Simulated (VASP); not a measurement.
# Mo2N (R-3m) in VASP: notebook, part 2 of 2

VASP 6.6.1. Earlier steps stand in the parts before.

**3. Single point, PBEsol**

File INCAR:

```
SYSTEM = Mo2N
PREC = Accurate
ENCUT = 520
EDIFF = 1E-7
ISMEAR = 1
SIGMA = 0.02
LREAL = .False.
LASPH = .True.
NELM = 60
ALGO = Normal
ISIF = 2
LWAVE = .False.
LCHARG = .False.
GGA = PS
NBANDS = 24
```

File KPOINTS:

```
regular mesh
0
Gamma
  18 18 18
  0 0 0
```

File POSCAR:

```
Mo2N
1.0
    1.4407811828      0.8318354038      5.0020960731
   -1.4407811828      0.8318354038      5.0020960731
    0.0000000000     -1.6636708075      5.0020960731
Mo N
2 1
Direct
    0.2428914800      0.2428914800      0.2428914800
    0.7571085200      0.7571085200      0.7571085200
    0.0000000000      0.0000000000      0.0000000000
```

Potentials or basis: VASP PAW PBE potentials, release 64 (Mo_sv, N).

Launch:

```console
$ cat potpaw_PBE.64/Mo_sv/POTCAR potpaw_PBE.64/N/POTCAR > POTCAR
$ mpirun -np 1 vasp_std > vasp.out
```

OUTCAR:

```text
SYSTEM = Mo2N
   PREC = Accurate
   ENCUT = 520
   EDIFF = 1E-7
   ISMEAR = 1
   LREAL = .False.
   LASPH = .True.
   NELM = 60
   ISIF = 2
   GGA = PS

 ion  position               nearest neighbor table
   1  0.243  0.243  0.243-   3 2.15   3 2.15   3 2.15   2 2.83   2 2.83   2 2.83   2 3.18   2 3.18
                             2 3.18
   2  0.757  0.757  0.757-   3 2.15   3 2.15   3 2.15   1 2.83   1 2.83   1 2.83   1 3.18   1 3.18
                             1 3.18
   3  0.000  0.000  0.000-   2 2.15   2 2.15   1 2.15   1 2.15   2 2.15   1 2.15

  LATTYP: Found a trigonal (rhomboedric) cell.
 ALAT       =     5.2715050678
 COS(alpha) =     0.8505978682

  Lattice vectors:

 A1 = (   1.4407811828,   0.8318354038,   5.0020960731)
 A2 = (  -1.4407811828,   0.8318354038,   5.0020960731)
 A3 = (   0.0000000000,  -1.6636708075,   5.0020960731)

Analysis of symmetry for initial positions (statically):
=====================================================================
 Subroutine PRICEL returns:
 Original cell was already a primitive cell.

 Routine SETGRP: Setting up the symmetry group for a
 trigonal (rhombohedral) supercell.

 Subroutine GETGRP returns: Found 12 space group operations
 (whereof 12 operations were pure point group operations)
 out of a pool of 12 trial point group operations.

The static configuration has the point symmetry D_3d.

Analysis of symmetry for dynamics (positions and initial velocities):
=====================================================================
 Subroutine PRICEL returns:
 Original cell was already a primitive cell.

 Routine SETGRP: Setting up the symmetry group for a
 trigonal (rhombohedral) supercell.

 Subroutine GETGRP returns: Found 12 space group operations
 (whereof 12 operations were pure point group operations)
 out of a pool of 12 trial point group operations.

The dynamic configuration has the point symmetry D_3d.

 Subroutine INISYM returns: Found 12 space group operations
[... 115 lines left out ...]
   EFERMI_NEDOS =   21; number of points for ismear=-14 and -15
   IALGO  =     38    algorithm
   IMIX   =      4    mixing-type and parameters
     AMIX     =   0.40;   BMIX     =  1.00
     AMIX_MAG =   1.60;   BMIX_MAG =  1.00
  volume/ion in A,a.u.               =      11.99        80.91
  Fermi-wavevector in a.u.,A,eV,Ry     =   1.590743  3.006068 34.429025  2.530462
  Thomas-Fermi vector in A             =   2.689390
   LORBIT       =      0    0 simple, 1 ext, 2 COOP (PROOUT), +10 PAW based schemes
   GGA     = PS    functional components
   LHFCALC =     F    Hartree Fock is set to
   AEXX    =    0.0000 exact exchange contribution
   IVDW    =     0    specifies the selected vdW correction
   LEPSILON=     F    determine dielectric tensor
   LRPA    =     F    only Hartree local field effects (RPA)
 non-spin polarized calculation
 Methfessel and Paxton  Order N= 1 SIGMA  =   0.02
  energy-cutoff  :      520.00
  volume of cell :       35.97
 maximum number of plane-waves:       994
   NGX = 19   NGY = 19   NGZ = 19

 number of electron      33.0000000 magnetization

 Free energy of the ion-electron system (eV)
  ---------------------------------------------------
  ext. energy  EPLUGINS =         0.00000000
  ---------------------------------------------------
  free energy    TOTEN  =       -33.25702681 eV

  energy without entropy =      -33.25698235  energy(sigma->0) =      -33.25701199

 E-fermi :  12.5937     XC(G=0): -13.7277

 val. band max:       12.5926339751   @ k =   0.5000   0.2778   0.1111
 cond. band min:      12.5939065625   @ k =   0.1667   0.1667   0.1667
 fundamental gap:      0.0012725874
 Fermi energy:        12.5937029151

 k-point     1 :       0.0000    0.0000    0.0000
  band No.  band energies     occupation
      1     -48.7709      2.00000
      2     -48.6282      2.00000
      3     -23.3905      2.00000
      4     -22.4275      2.00000
      5     -22.4123      2.00000
      6     -22.4123      2.00000
[... 637 lines left out ...]
     23      17.2229      0.00000
     24      22.6106      0.00000

 [... further k-points ...]

------------------------ aborting loop because EDIFF is reached ----------------------------------------

  FORCE on cell =-STRESS in cart. coord.  units (eV):
  Direction    XX          YY          ZZ          XY          YZ          ZX
  --------------------------------------------------------------------------------------
  -------------------------------------------------------------------------------------
  Total       -1.1540481     -1.1540481     -2.0464369      0.0000000     -0.0000000      0.0000000
  in kB      -51.4038643    -51.4038643    -91.1528456      0.0000000     -0.0000000      0.0000000
  external PRESSURE =     -64.6535247 kB  Pullay stress =       0.0000000 kB

 VOLUME and BASIS-vectors are now :
 -----------------------------------------------------------------------------
  energy-cutoff  :      520.00
  volume of cell :       35.97
      direct lattice vectors                 reciprocal lattice vectors
     1.440781183  0.831835404  5.002096073     0.347033960  0.200360150  0.066638731
    -1.440781183  0.831835404  5.002096073    -0.347033960  0.200360150  0.066638731
     0.000000000 -1.663670807  5.002096073     0.000000000 -0.400720301  0.066638731

 POSITION                                       TOTAL-FORCE (eV/Angst)
 -----------------------------------------------------------------------------------
      0.00000      0.00000      3.64490         0.000000      0.000000      0.242518
      0.00000      0.00000     11.36139         0.000000     -0.000000     -0.242518
      0.00000      0.00000      0.00000         0.000000      0.000000     -0.000000
 -----------------------------------------------------------------------------------
    total drift:                                0.000000     -0.000000      0.000000

  FREE ENERGIE OF THE ION-ELECTRON SYSTEM (eV)
  ---------------------------------------------------
  free  energy   TOTEN  =       -33.2570268146 eV

  energy  without entropy=      -33.2569823539  energy(sigma->0) =      -33.25701199
```

OSZICAR:

```text
N       E                     dE             d eps       ncg     rms          rms(c)
DAV:   1     0.328876838448E+03    0.32888E+03   -0.19987E+04 27856   0.143E+03
DAV:   2    -0.276017691262E+02   -0.35648E+03   -0.34242E+03 34104   0.447E+02
DAV:   3    -0.366140653820E+02   -0.90123E+01   -0.88994E+01 31112   0.748E+01
DAV:   4    -0.366652479518E+02   -0.51183E-01   -0.51144E-01 30832   0.595E+00
DAV:   5    -0.366656010831E+02   -0.35313E-03   -0.35313E-03 31536   0.462E-01    0.329E+01
DAV:   6    -0.337255909766E+02    0.29400E+01   -0.97520E+00 32840   0.263E+01    0.833E+00
DAV:   7    -0.333430981827E+02    0.38249E+00   -0.13218E+00 32288   0.103E+01    0.623E+00
DAV:   8    -0.332610713594E+02    0.82027E-01   -0.25353E-01 31304   0.440E+00    0.109E+00
DAV:   9    -0.332574113931E+02    0.36600E-02   -0.12377E-02 31368   0.101E+00    0.300E-01
DAV:  10    -0.332570270113E+02    0.38438E-03   -0.15166E-03 33944   0.403E-01    0.544E-02
DAV:  11    -0.332570247720E+02    0.22394E-05   -0.57749E-05 32216   0.891E-02    0.188E-02
DAV:  12    -0.332570272383E+02   -0.24663E-05   -0.49710E-06 32720   0.216E-02    0.702E-03
DAV:  13    -0.332570269170E+02    0.32125E-06   -0.81041E-07 29416   0.905E-03    0.166E-03
DAV:  14    -0.332570267989E+02    0.11809E-06   -0.13519E-07 21160   0.289E-03    0.332E-04
DAV:  15    -0.332570268146E+02   -0.15691E-07   -0.10837E-08 14440   0.112E-03
   1 F= -.33257027E+02 E0= -.33257012E+02  d E =-.444607E-04
```

Wall time 35 min (1 thread of Intel Xeon 8259CL, shared host); peak memory 0.58 GiB.

What came out:

```yaml
Free_energy: -33.2570 eV
Pressure: -6.5 GPa
Largest_force: 0.243 eV/Å
Band_gap_on_the_k_mesh: zero (an odd number of electrons rules out a gap without spin polarisation)
```

Forces on the atoms (eV/Å):
```
Mo   0.000  0.000  0.243
Mo   0.000  0.000 -0.243
N    0.000  0.000  0.000
```

Caveat: the cell stands under tension; the PAW data sets were made with another functional, which shifts forces and pressure a little.
